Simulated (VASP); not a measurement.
# CdI2 in VASP: a series of runs

CdI2 is run at these levels: PBEsol; tasks: single point.

Program: VASP 6.6.1. These are calculated values, not measurements. Logs are shortened: lines on timing, memory, paths and dates and some standing lists are left out, and cuts for length are marked.

## (1) The cell of the first run

The cell holds a slab with vacuum, 6 atoms: a = 4.244 Å, b = 4.244 Å, c = 25.278 Å, α = 90.00°, β = 90.00°, γ = 120.00°.

## (2) Single point, PBEsol

INCAR

```
PREC = Accurate
ENCUT = 400
EDIFF = 1E-6
ISMEAR = -1
SIGMA = 0.02
LREAL = False
LASPH = True
NELM = 120
ALGO = Normal
ISIF = 2
LWAVE = False
LCHARG = True
LDIPOL = True
IDIPOL = 3
DIPOL = 0.5 0.5 0.500
GGA = PS
LELF = True
LVHAR = True
LVACPOTAV = True
NBANDS = 35
EFIELD = -0.05
GGA_COMPAT = False
NELMDL = -8
```

KPOINTS

```
Automatic mesh
0
Gamma
  6 6 1
```

POSCAR

```
CdI2
1.0
    4.2440000002      0.0000000000      0.0000000000
   -2.1220000001      3.6754118138      0.0000000000
    0.0000000000      0.0000000000     25.2775256000
I Cd
4 2
Direct
    0.3333333333      0.6666666667      0.6943067769
    0.6666666667      0.3333333333      0.5614941576
    0.3333333333      0.6666666667      0.4385058424
    0.6666666667      0.3333333333      0.3056932231
    0.0000000000      0.0000000000      0.6278310515
    0.0000000000      0.0000000000      0.3721689485
```

Potentials or basis: VASP PAW PBE potentials, release 64 (I, Cd).

Command:

```sh
$ cat potpaw_PBE.64/I/POTCAR potpaw_PBE.64/Cd/POTCAR > POTCAR
$ mpirun -np 1 vasp_std > vasp.out
```

OUTCAR:

```text
PREC = Accurate
   ENCUT = 400
   EDIFF = 1E-6
   ISMEAR = -1
   LREAL = False
   LASPH = True
   NELM = 120
   ISIF = 2
   GGA = PS
   NELMDL = -8

 ion  position               nearest neighbor table
   1  0.333  0.667  0.694-   5 2.97   5 2.97   5 2.97
   2  0.667  0.333  0.561-   5 2.97   5 2.97   5 2.97
   3  0.333  0.667  0.439-   6 2.97   6 2.97   6 2.97
   4  0.667  0.333  0.306-   6 2.97   6 2.97   6 2.97
   5  0.000  0.000  0.628-   2 2.97   2 2.97   2 2.97   1 2.97   1 2.97   1 2.97
   6  0.000  0.000  0.372-   3 2.97   3 2.97   3 2.97   4 2.97   4 2.97   4 2.97

  LATTYP: Found a hexagonal cell.
 ALAT       =     4.2440000002
 C/A-ratio  =     5.9560616397

  Lattice vectors:

 A1 = (   4.2440000002,   0.0000000000,   0.0000000000)
 A2 = (  -2.1220000001,   3.6754118138,   0.0000000000)
 A3 = (   0.0000000000,   0.0000000000,  25.2775256000)

Analysis of symmetry for initial positions (statically):
=====================================================================
 Subroutine PRICEL returns:
 Original cell was already a primitive cell.

 Routine SETGRP: Setting up the symmetry group for a
 hexagonal supercell.

 Subroutine GETGRP returns: Found 12 space group operations
 (whereof 12 operations were pure point group operations)
 out of a pool of 24 trial point group operations.

The static configuration has the point symmetry D_3d.

Analysis of symmetry for dynamics (positions and initial velocities):
=====================================================================
 An external electric field (EFIELD) may reduce the allowed symmetry operations
 Subroutine PRICEL returns:
 Original cell was already a primitive cell.

 Routine SETGRP: Setting up the symmetry group for a
 hexagonal supercell.

 Subroutine GETGRP returns: Found  6 space group operations
 (whereof  6 operations were pure point group operations)
 out of a pool of 24 trial point group operations.

The dynamic configuration has the point symmetry C_3v.

 Subroutine INISYM returns: Found  6 space group operations
 (whereof  6 operations are pure point group operations),
 and found     1 'primitive' translations

----------------------------------------------------------------------------------------

                                     Primitive cell

  volume of cell :     394.2902
[... 83 lines left out ...]
   IBRION =     -1    ionic relax: 0-MD 1-quasi-New 2-CG
   NFREE  =      0    steps in history (QN), initial steepest desc. (CG)
   ISIF   =      2    stress and relaxation
   ISYM   =      2    0-nonsym 1-usesym 2-fastsym
   POTIM  = 0.5000    time-step for ionic-motion
   TEBEG  =    0.0;   TEEND  =   0.0 temperature during run
   PSTRESS=    0.0 pullay stress
   NELECT =      52.0000    total number of electrons
   NUPDOWN=      -1.0000    fix difference up-down
   EMIN   =  10.00;   EMAX   =-10.00  energy-range for DOS
   EFERMI =   0.00;   METHOD = LEGACY
   ISMEAR =    -1;   SIGMA  =   0.02  broadening in eV -4-tet -1-fermi 0-gaus
   EFERMI_NEDOS =   21; number of points for ismear=-14 and -15
   IALGO  =     38    algorithm
   IMIX   =      4    mixing-type and parameters
     AMIX     =   0.40;   BMIX     =  1.00
     AMIX_MAG =   1.60;   BMIX_MAG =  1.00
  volume/ion in A,a.u.               =      65.72       443.47
  Fermi-wavevector in a.u.,A,eV,Ry     =   0.833305  1.574718  9.447847  0.694397
  Thomas-Fermi vector in A             =   1.946507
   LORBIT       =      0    0 simple, 1 ext, 2 COOP (PROOUT), +10 PAW based schemes
   GGA     = PS    functional components
   LHFCALC =     F    Hartree Fock is set to
   AEXX    =    0.0000 exact exchange contribution
   IVDW    =     0    specifies the selected vdW correction
   LEPSILON=     F    determine dielectric tensor
   LRPA    =     F    only Hartree local field effects (RPA)
 non-spin polarized calculation
  energy-cutoff  :      400.00
  volume of cell :      394.29
 maximum number of plane-waves:      7194
 NGX is ok and might be reduce to    28
   NGX = 13   NGY = 13   NGZ = 83

 dipolmoment           0.000000      0.000000      0.000000 electrons x Angstroem

 number of electron      52.0000029 magnetization

 dipolmoment           0.000000      0.000000     -0.045988 electrons x Angstroem

 Free energy of the ion-electron system (eV)
  ---------------------------------------------------
  ext. energy  EPLUGINS =         0.00000000
  ---------------------------------------------------
  free energy    TOTEN  =       -12.69182190 eV

  energy without entropy =      -12.69182190  energy(sigma->0) =      -12.69182190

 E-fermi :  -1.3564     XC(G=0):  -5.0024

 val. band max:       -1.8312578869   @ k =   0.1667   0.0000   0.0000
 cond. band min:       0.5518299495   @ k =   0.5000   0.0000   0.0000
 fundamental gap:      2.3830878364
 Fermi energy:        -1.3564312170

 k-point     1 :       0.0000    0.0000    0.0000
  band No.  band energies     occupation
      1     -14.0695      2.00000
      2     -13.8886      2.00000
      3     -13.4784      2.00000
      4     -13.2884      2.00000
      5      -9.4302      2.00000
      6      -9.4302      2.00000
[... 255 lines left out ...]
     34       5.6413      0.00000
     35       5.9292      0.00000

------------------------ aborting loop because EDIFF is reached ----------------------------------------

  FORCE on cell =-STRESS in cart. coord.  units (eV):
  Direction    XX          YY          ZZ          XY          YZ          ZX
  --------------------------------------------------------------------------------------
  -------------------------------------------------------------------------------------
  Total        0.0300022      0.0300022      0.9002659     -0.0000000     -0.0000000      0.0000000
  in kB        0.1219125      0.1219125      3.6581829     -0.0000000     -0.0000000      0.0000000
  external PRESSURE =       1.3006693 kB  Pullay stress =       0.0000000 kB

 VOLUME and BASIS-vectors are now :
 -----------------------------------------------------------------------------
  energy-cutoff  :      400.00
  volume of cell :      394.29
      direct lattice vectors                 reciprocal lattice vectors
     4.244000000  0.000000000  0.000000000     0.235626767  0.136039177  0.000000000
    -2.122000000  3.675411814  0.000000000     0.000000000  0.272078355  0.000000000
     0.000000000  0.000000000 25.277525600     0.000000000  0.000000000  0.039560834

 POSITION                                       TOTAL-FORCE (eV/Angst)
 -----------------------------------------------------------------------------------
     -0.00000      2.45027     17.55036        -0.000000     -0.000000      0.082867
      2.12200      1.22514     14.19318         0.000000     -0.000000      0.012745
     -0.00000      2.45027     11.08434        -0.000000      0.000000     -0.029627
      2.12200      1.22514      7.72717         0.000000      0.000000     -0.101152
      0.00000      0.00000     15.87002        -0.000000     -0.000000      0.048829
      0.00000      0.00000      9.40751        -0.000000     -0.000000     -0.013663
 -----------------------------------------------------------------------------------
    total drift:                               -0.000000      0.000000     -0.000068

  FREE ENERGIE OF THE ION-ELECTRON SYSTEM (eV)
  ---------------------------------------------------
  free  energy   TOTEN  =       -12.6918219045 eV

  energy  without entropy=      -12.6918219045  energy(sigma->0) =      -12.69182190

 vacuum level on the upper side and lower side of the slab         4.699         4.199
```

OSZICAR:

```text
N       E                     dE             d eps       ncg     rms          rms(c)
DAV:   1     0.341713229689E+03    0.34171E+03   -0.17365E+04   490   0.951E+02
DAV:   2     0.167263293869E+02   -0.32499E+03   -0.31710E+03   656   0.236E+02
DAV:   3    -0.124324349314E+02   -0.29159E+02   -0.29009E+02   552   0.730E+01
[... 15 lines left out ...]
DAV:  19    -0.126918142794E+02   -0.21145E-04   -0.22575E-06   432   0.372E-03    0.140E-03
DAV:  20    -0.126918184322E+02   -0.41528E-05   -0.25793E-07   417   0.153E-03    0.123E-03
DAV:  21    -0.126918198201E+02   -0.13879E-05   -0.63803E-08   395   0.802E-04    0.852E-04
DAV:  22    -0.126918212621E+02   -0.14420E-05   -0.75494E-08   401   0.766E-04    0.437E-04
DAV:  23    -0.126918219045E+02   -0.64242E-06   -0.39089E-08   401   0.598E-04
   1 F= -.12691822E+02 E0= -.12691822E+02  d E =-.997384E-11
```

stdout:

```text
POSCAR found type information on POSCAR I Cd
 POSCAR found :  2 types and       6 ions
 scaLAPACK will be used
 -----------------------------------------------------------------------------
[... 23 lines left out ...]
|     Did not find any points to average over, which means that no vacuum     |
|     field-free region was found. Please increase the size of  your cell     |
|     in the dimension of the dipole correction to obtain accurate            |
|     workfunction values.                                                    |
|                                                                             |
 -----------------------------------------------------------------------------
```

Wall time 2.9 min (1 thread of AMD EPYC 7R43 (Zen 3), shared host); peak memory 0.3 GiB.

What came out:

* Free energy: -12.6918 eV
* Largest force: 0.101 eV/Å
* Band gap on the k mesh: 2.38 eV (least direct gap 2.52 eV)

Forces in eV/Å, atoms in the order of the input:
```
I    0.000  0.000  0.083
I    0.000  0.000  0.013
I    0.000  0.000 -0.030
I    0.000  0.000 -0.101
Cd   0.000  0.000  0.049
Cd   0.000  0.000 -0.014
```

Levels at points of the mesh, in eV from the valence-band top:
```tsv
k point	band 22	band 23	band 24	band 25	band 26	band 27	band 28	band 29	band 30	band 31
(0.00, 0.00, 0.00)	-0.35	-0.15	-0.15	-0.02	-0.02	2.64	3.32	4.27	4.35	5.82
(0.50, 0.00, 0.00)	-1.36	-0.61	-0.42	-0.41	-0.13	2.38	2.57	4.89	4.97	5.92
```

Caveat: the PAW data sets were made with another functional, which shifts forces and pressure a little; spin-orbit coupling is left out, which moves the levels of the heavy elements.

## (3) Single point, PBEsol

INCAR

```
SYSTEM = CdI2
PREC = Accurate
ENCUT = 400
EDIFF = 1E-6
ISMEAR = -1
SIGMA = 0.02
LREAL = .FALSE.
LASPH = .TRUE.
NELM = 120
ALGO = Normal
ISIF = 2
LWAVE = .FALSE.
LCHARG = .FALSE.
LDIPOL = .TRUE.
IDIPOL = 3
DIPOL = 0.5 0.5 0.500
GGA = PS
EFIELD = -0.4
NBANDS = 35
GGA_COMPAT = .FALSE.
NELMDL = -8
```

KPOINTS

```
Automatic mesh
0
G
  6 6 1
  0 0 0
```

POSCAR is that of step 2.

Potentials or basis: VASP PAW PBE potentials, release 64 (I, Cd).

Command:

```sh
$ cat potpaw_PBE.64/I/POTCAR potpaw_PBE.64/Cd/POTCAR > POTCAR
$ mpirun -np 1 vasp_std > vasp.out
```

Run time: 3.4 min. Hardware: 1 thread of AMD EPYC 7R43 (Zen 3), shared host; peak memory 0.3 GiB.

It converged, with:

| Item | Value |
| --- | --- |
| Free energy | -12.7644 eV |
| Largest force | 0.172 eV/Å |
| Band gap on the k mesh | 2.07 eV (least direct gap 2.24 eV) |

Forces on the atoms (eV/Å):
```
I    0.000  0.000  0.025
I    0.000  0.000 -0.052
I    0.000  0.000 -0.083
I    0.000  0.000 -0.171
Cd   0.000  0.000  0.172
Cd   0.000  0.000  0.108
```

Levels at points of the mesh, in eV from the valence-band top:
```
           k point  band 22  band 23  band 24  band 25  band 26  band 27  band 28  band 29  band 30  band 31
(0.00, 0.00, 0.00)    -0.47    -0.33    -0.33     0.00     0.00     2.39     3.21     3.92     4.36     4.43
(0.50, 0.00, 0.00)    -1.46    -0.91    -0.70    -0.44    -0.17     2.07     2.55     4.55     4.94     5.62
```

Caveat: the PAW data sets were made with another functional, which shifts forces and pressure a little; spin-orbit coupling is left out, which moves the levels of the heavy elements.
